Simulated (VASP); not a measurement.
# Zr2Ir (I4/mcm) in VASP: single point with r2SCAN

Aim: the single point of Zr2Ir with r2SCAN.

Program: VASP 6.6.1. These are calculated values, not measurements. Logs are shortened: lines on timing, memory, paths and dates and some standing lists are left out, and cuts for length are marked.

**1. The cell of the first run**

It takes space group I4/mcm (No. 140, tetragonal). Conventional cell: a = 6.501 Å, b = 6.501 Å, c = 5.786 Å, α = 90.00°, β = 90.00°, γ = 90.00°. Within 3.7 Å of Zr (site symmetry m2m) lie 4 Ir at 2.80 Å and 11 Zr at 3.20 to 3.67 Å. Ir (site symmetry 422) has 8 Zr at 2.80 Å and 2 Ir at 2.89 Å within 3.7 Å.

**2. Single point, r2SCAN**

File POSCAR:

```
Zr2Ir
1.0
    5.4312907674     -0.0029243935     -0.0000001490
   -2.3468742966      4.8980719664     -0.0000001490
   -1.5422081092     -2.4475735861      4.5967277101
Zr Ir
4 2
Direct
    0.6740191408      0.1740191408      0.8480382816
    0.3259808592      0.8259808592      0.1519617184
    0.8259808592      0.6740191408      0.5000000000
    0.1740191408      0.3259808592      0.5000000000
    0.7500000000      0.7500000000      0.0000000000
    0.2500000000      0.2500000000      0.0000000000
```

File INCAR.step1:

```
PREC     = Accurate       # precision mode
ENCUT    = 520            # plane-wave cutoff, eV
ISMEAR   = 1              # smearing method
SIGMA    = 0.1            # smearing width, eV
LREAL    = F              # projectors in reciprocal space
LASPH    = T              # aspherical terms in the spheres
NELM     = 100            # most SCF steps
NBANDS   = 42             # bands
GGA      = PE             # functional
ALGO     = Normal         # electronic algorithm
EDIFF    = 1E-4           # SCF threshold, eV
LWAVE    = T              # write WAVECAR
LCHARG   = F              # write CHGCAR
```

File INCAR.step2:

```
PREC     = Accurate       # precision mode
ENCUT    = 520            # plane-wave cutoff, eV
EDIFF    = 1E-6           # SCF threshold, eV
ISMEAR   = 1              # smearing method
SIGMA    = 0.1            # smearing width, eV
LREAL    = F              # projectors in reciprocal space
LASPH    = T              # aspherical terms in the spheres
NELM     = 100            # most SCF steps
ALGO     = Normal         # electronic algorithm
ISIF     = 2              # what is computed and relaxed
LWAVE    = F              # write WAVECAR
LCHARG   = F              # write CHGCAR
METAGGA  = R2SCAN         # meta-GGA
LMIXTAU  = T            
NBANDS   = 42             # bands
ISTART   = 1
```

File KPOINTS:

```
Automatic mesh
0
Gamma
  6 6 6
```

Potentials or basis: VASP PAW PBE potentials, release 64 (Zr_sv, Ir).

Launch:

```bash
cat potpaw_PBE.64/Zr_sv/POTCAR potpaw_PBE.64/Ir/POTCAR > POTCAR
cp INCAR.step1 INCAR
mpirun -np 1 vasp_std > vasp.out
cp INCAR.step2 INCAR
mpirun -np 1 vasp_std > vasp.out
```

OUTCAR:

```text
PREC = Accurate
   ENCUT = 520
   EDIFF = 1E-6
   ISMEAR = 1
   LREAL = F
   LASPH = T
   NELM = 100
   ISIF = 2
   METAGGA = R2SCAN
   ISTART = 1

 ion  position               nearest neighbor table
   1  0.674  0.174  0.848-   5 2.80   6 2.80   6 2.80   5 2.80   2 3.20   2 3.21   2 3.21   4 3.40
                             4 3.40   3 3.40   3 3.40   3 3.67   4 3.67   3 3.67   4 3.67
   2  0.326  0.826  0.152-   6 2.80   5 2.80   5 2.80   6 2.80   1 3.20   1 3.21   1 3.21   3 3.40
                             3 3.40   4 3.40   4 3.40   4 3.67   3 3.67   4 3.67   3 3.67
   3  0.826  0.674  0.500-   5 2.80   5 2.80   6 2.80   6 2.80   4 3.20   4 3.21   4 3.21   2 3.40
                             2 3.40   1 3.40   1 3.40   1 3.67   2 3.67   1 3.67   2 3.67
   4  0.174  0.326  0.500-   6 2.80   6 2.80   5 2.80   5 2.80   3 3.20   3 3.21   3 3.21   1 3.40
                             1 3.40   2 3.40   2 3.40   2 3.67   1 3.67   2 3.67   1 3.67
   5  0.750  0.750  0.000-   1 2.80   2 2.80   3 2.80   2 2.80   1 2.80   3 2.80   4 2.80   4 2.80
                             6 2.89   6 2.89
   6  0.250  0.250  0.000-   2 2.80   1 2.80   4 2.80   1 2.80   2 2.80   4 2.80   3 2.80   3 2.80
                             5 2.89   5 2.89

  LATTYP: Found a body centered tetragonal cell.
 ALAT       =     6.5007544594
 C/A-ratio  =     0.8900279218

  Lattice vectors:

 A1 = (   5.4312907674,  -0.0029243935,  -0.0000001490)
 A2 = (  -2.3468742966,   4.8980719664,  -0.0000001490)
 A3 = (  -1.5422081092,  -2.4475735861,   4.5967277101)

Analysis of symmetry for initial positions (statically):
=====================================================================
 Subroutine PRICEL returns:
 Original cell was already a primitive cell.

 Routine SETGRP: Setting up the symmetry group for a
 body centered tetragonal supercell.

 Subroutine GETGRP returns: Found 16 space group operations
 (whereof  8 operations were pure point group operations)
 out of a pool of 16 trial point group operations.

The static configuration has the point symmetry C_4h.
 The point group associated with its full space group is D_4h.

Analysis of symmetry for dynamics (positions and initial velocities):
=====================================================================
 Subroutine PRICEL returns:
 Original cell was already a primitive cell.

 Routine SETGRP: Setting up the symmetry group for a
 body centered tetragonal supercell.

 Subroutine GETGRP returns: Found 16 space group operations
 (whereof  8 operations were pure point group operations)
 out of a pool of 16 trial point group operations.

The dynamic configuration has the point symmetry C_4h.
 The point group associated with its full space group is D_4h.

 Subroutine INISYM returns: Found 16 space group operations
 (whereof  8 operations are pure point group operations),
 and found     1 'primitive' translations

----------------------------------------------------------------------------------------

                                     Primitive cell

  volume of cell :     122.2545

  direct lattice vectors                    reciprocal lattice vectors
     5.431290767 -0.002924394 -0.000000149     0.184165811  0.088241665  0.108773024
    -2.346874297  4.898071966 -0.000000149     0.000109959  0.204214655  0.108773024
    -1.542208109 -2.447573586  4.596727710     0.000000006  0.000000009  0.217546067

  length of vectors
     5.431291555  5.431291555  5.431291555     0.231376767  0.231376767  0.217546067

  position of ions in fractional coordinates (direct lattice)
     0.674019141  0.174019141  0.848038282
     0.325980859  0.825980859  0.151961718
     0.825980859  0.674019141  0.500000000
     0.174019141  0.325980859  0.500000000
     0.750000000  0.750000000  0.000000000
     0.250000000  0.250000000  0.000000000

  ion indices of the primitive-cell ions
   primitive index   ion index
                 1           1
                 2           2
                 3           3
                 4           4
                 5           5
                 6           6

----------------------------------------------------------------------------------------

 KPOINTS: Automatic mesh

Automatic generation of k-mesh.
 Grid dimensions read from file:
 generate k-points for:    6    6    6

 Generating k-lattice:

  Cartesian coordinates                     Fractional coordinates (reciprocal lattice)
     0.030694302  0.014706944  0.018128837     0.166666667 -0.000000000 -0.000000000
     0.000018327  0.034035776  0.018128837    -0.000000000  0.166666667 -0.000000000
     0.000000001  0.000000002  0.036257678    -0.000000000  0.000000000  0.166666667

  Length of vectors
     0.038562794  0.038562794  0.036257678

  Shift w.r.t. Gamma in fractional coordinates (k-lattice)
     0.000000000  0.000000000  0.000000000

 Subroutine IBZKPT returns following result:
 ===========================================

 Found     30 irreducible k-points:

 Following reciprocal coordinates:
            Coordinates               Weight
  0.000000  0.000000  0.000000      1.000000
  0.166667  0.000000 -0.000000      8.000000
  0.333333  0.000000  0.000000      8.000000
  0.500000  0.000000  0.000000      4.000000
  0.166667  0.166667  0.000000      8.000000
  0.333333  0.166667  0.000000     16.000000
[... 16 lines left out ...]
 -0.333333 -0.333333  0.166667      8.000000
 -0.166667 -0.333333  0.166667      8.000000
 [... further k-points ...]
   k-points           NKPTS =     30   k-points in BZ     NKDIM =     30   number of bands    NBANDS=     42
   number of dos      NEDOS =    301   number of ions     NIONS =      6
   total plane-waves  NPLWV =  64000
   dimension x,y,z NGX =    40 NGY =   40 NGZ =   40
   dimension x,y,z NGXF=    80 NGYF=   80 NGZF=   80
   ions per type =               4   2
   NGX,Y,Z   is equivalent  to a cutoff of  12.24, 12.24, 12.24 a.u.
   NGXF,Y,Z  is equivalent  to a cutoff of  24.49, 24.49, 24.49 a.u.
 SYSTEM =  unknown system
   PREC   = accura    normal or accurate (medium, high low for compatibility)
   ISTART =      1    job   : 0-new  1-cont  2-samecut
   ICHARG =      0    charge: 1-file 2-atom 10-const
   ISPIN  =      1    spin polarized calculation?
   LNONCOLLINEAR =      F non collinear calculations
   LSORBIT =      F    spin-orbit coupling
   LASPH  =      T    aspherical Exc in radial PAW
   ENCUT  =  520.0 eV  38.22 Ry    6.18 a.u.  10.10 10.10 10.10*2*pi/ulx,y,z
   NELM   =    100;   NELMIN=  2; NELMDL=  0     # of ELM steps
   EDIFF  = 0.1E-05   stopping-criterion for ELM
   LREAL  =      F    real-space projection
   EDIFFG = 0.1E-04   stopping-criterion for IOM
   NSW    =      0    number of steps for IOM
   IBRION =     -1    ionic relax: 0-MD 1-quasi-New 2-CG
   NFREE  =      0    steps in history (QN), initial steepest desc. (CG)
   ISIF   =      2    stress and relaxation
   ISYM   =      2    0-nonsym 1-usesym 2-fastsym
   POTIM  = 0.5000    time-step for ionic-motion
   TEBEG  =    0.0;   TEEND  =   0.0 temperature during run
   PSTRESS=    0.0 pullay stress
   NELECT =      66.0000    total number of electrons
   NUPDOWN=      -1.0000    fix difference up-down
   EMIN   =  10.00;   EMAX   =-10.00  energy-range for DOS
   EFERMI =   0.00;   METHOD = LEGACY
   ISMEAR =     1;   SIGMA  =   0.10  broadening in eV -4-tet -1-fermi 0-gaus
   EFERMI_NEDOS =   21; number of points for ismear=-14 and -15
   IALGO  =     38    algorithm
   IMIX   =      4    mixing-type and parameters
     AMIX     =   0.40;   BMIX     =  1.00
     AMIX_MAG =   1.60;   BMIX_MAG =  1.00
  volume/ion in A,a.u.               =      20.38       137.50
  Fermi-wavevector in a.u.,A,eV,Ry     =   1.333013  2.519030 24.176527  1.776925
  Thomas-Fermi vector in A             =   2.461904
   LORBIT       =      0    0 simple, 1 ext, 2 COOP (PROOUT), +10 PAW based schemes
   METAGGA = R2SCAN    functional components
   LHFCALC =     F    Hartree Fock is set to
   AEXX    =    0.0000 exact exchange contribution
   IVDW    =     0    specifies the selected vdW correction
   LEPSILON=     F    determine dielectric tensor
   LRPA    =     F    only Hartree local field effects (RPA)
 non-spin polarized calculation
 Methfessel and Paxton  Order N= 1 SIGMA  =   0.10
  energy-cutoff  :      520.00
  volume of cell :      122.25
 maximum number of plane-waves:      3322
   NGX = 21   NGY = 21   NGZ = 21

 number of electron      65.9999999 magnetization

 Free energy of the ion-electron system (eV)
  ---------------------------------------------------
  ext. energy  EPLUGINS =         0.00000000
  ---------------------------------------------------
  free energy    TOTEN  =      -200.28907831 eV

  energy without entropy =     -200.28782740  energy(sigma->0) =     -200.28866134

 E-fermi :   9.0726     XC(G=0): -12.6690

 val. band max:        9.0704447106   @ k =   0.5000   0.5000   0.3333
 cond. band min:       9.0823303320   @ k =  -0.3333   0.3333   0.1667
 fundamental gap:      0.0118856215
 Fermi energy:         9.0726141858

 k-point     1 :       0.0000    0.0000    0.0000
  band No.  band energies     occupation
      1     -41.5355      2.00000
      2     -41.4673      2.00000
      3     -41.4271      2.00000
      4     -41.4271      2.00000
      5     -19.1176      2.00000
      6     -18.9953      2.00000
[... 34 lines left out ...]
     41      10.8835     -0.00000
     42      11.9320      0.00000

 k-point     2 :       0.1667    0.0000   -0.0000
  band No.  band energies     occupation
      1     -41.5276      2.00000
      2     -41.4662      2.00000
      3     -41.4323      2.00000
      4     -41.4301      2.00000
      5     -19.1243      2.00000
      6     -19.0280      2.00000
[... 34 lines left out ...]
     41      11.3498      0.00000
     42      12.0159      0.00000

 k-point     3 :       0.3333    0.0000    0.0000
  band No.  band energies     occupation
      1     -41.5068      2.00000
      2     -41.4658      2.00000
      3     -41.4444      2.00000
      4     -41.4376      2.00000
      5     -19.1303      2.00000
      6     -19.0851      2.00000
[... 34 lines left out ...]
     41      11.7719      0.00000
     42      12.3338      0.00000

 k-point     4 :       0.5000    0.0000    0.0000
  band No.  band energies     occupation
      1     -41.4812      2.00000
      2     -41.4812      2.00000
      3     -41.4456      2.00000
      4     -41.4456      2.00000
      5     -19.1201      2.00000
      6     -19.1201      2.00000
[... 844 lines left out ...]
     41      11.5766      0.00000
     42      12.2390      0.00000

 k-point    23 :      -0.3333   -0.3333    0.1667
  band No.  band energies     occupation
      1     -41.4813      2.00000
      2     -41.4688      2.00000
      3     -41.4619      2.00000
      4     -41.4402      2.00000
      5     -19.1720      2.00000
      6     -19.0301      2.00000
[... 34 lines left out ...]
     41      11.5293      0.00000
     42      12.0233      0.00000

 k-point    24 :      -0.1667   -0.3333    0.1667
  band No.  band energies     occupation
      1     -41.4987      2.00000
      2     -41.4593      2.00000
      3     -41.4493      2.00000
      4     -41.4463      2.00000
      5     -19.1837      2.00000
      6     -19.0152      2.00000
[... 34 lines left out ...]
     41      11.4586      0.00000
     42      11.9076      0.00000

 [... further k-points ...]
[... 5 lines left out ...]
  --------------------------------------------------------------------------------------
  -------------------------------------------------------------------------------------
  Total        0.1434931      0.1937068      0.1104307      0.0524720     -0.0000000     -0.0000000
  in kB        1.8805147      2.5385783      1.4472226      0.6876596     -0.0000001     -0.0000000
  external PRESSURE =       1.9554385 kB  Pullay stress =       0.0000000 kB

 VOLUME and BASIS-vectors are now :
 -----------------------------------------------------------------------------
  energy-cutoff  :      520.00
  volume of cell :      122.25
      direct lattice vectors                 reciprocal lattice vectors
     5.431290767 -0.002924394 -0.000000149     0.184165811  0.088241665  0.108773024
    -2.346874297  4.898071966 -0.000000149     0.000109959  0.204214655  0.108773024
    -1.542208109 -2.447573586  4.596727710     0.000000006  0.000000009  0.217546067

 POSITION                                       TOTAL-FORCE (eV/Angst)
 -----------------------------------------------------------------------------------
      1.94454     -1.22525      3.89820         0.000000      0.000000      0.001679
     -0.40233      3.67282      0.69853        -0.000000     -0.000000     -0.001679
      2.13320      2.07519      2.29836        -0.001420      0.000895      0.000000
     -0.59099      0.37238      2.29836         0.001420     -0.000895      0.000000
      2.31331      3.67136     -0.00000        -0.000000      0.000000      0.000000
      0.77110      1.22379     -0.00000        -0.000000      0.000000      0.000000
 -----------------------------------------------------------------------------------
    total drift:                               -0.000000     -0.000000      0.000000

  FREE ENERGIE OF THE ION-ELECTRON SYSTEM (eV)
  ---------------------------------------------------
  free  energy   TOTEN  =      -200.2890783084 eV

  energy  without entropy=     -200.2878274011  energy(sigma->0) =     -200.28866134
```

Wall time 10 min (1 thread of Intel Xeon Platinum 8259CL at 2.50GHz (Skylake/Cascade Lake), shared host); peak memory 0.33 GiB.

Results:

* Free energy: -200.2891 eV
* Pressure: 0.2 GPa
* Band gap on the k mesh: zero (bands 33 and 34 overlap by 0.86 eV)

Stress tensor (GPa, compression positive):
```
0.19 0.07 0.00
0.07 0.25 0.00
0.00 0.00 0.14
```

Caveat: the PAW data sets were made with another functional, which shifts forces and pressure a little; spin-orbit coupling is left out, which moves the levels of the heavy elements.
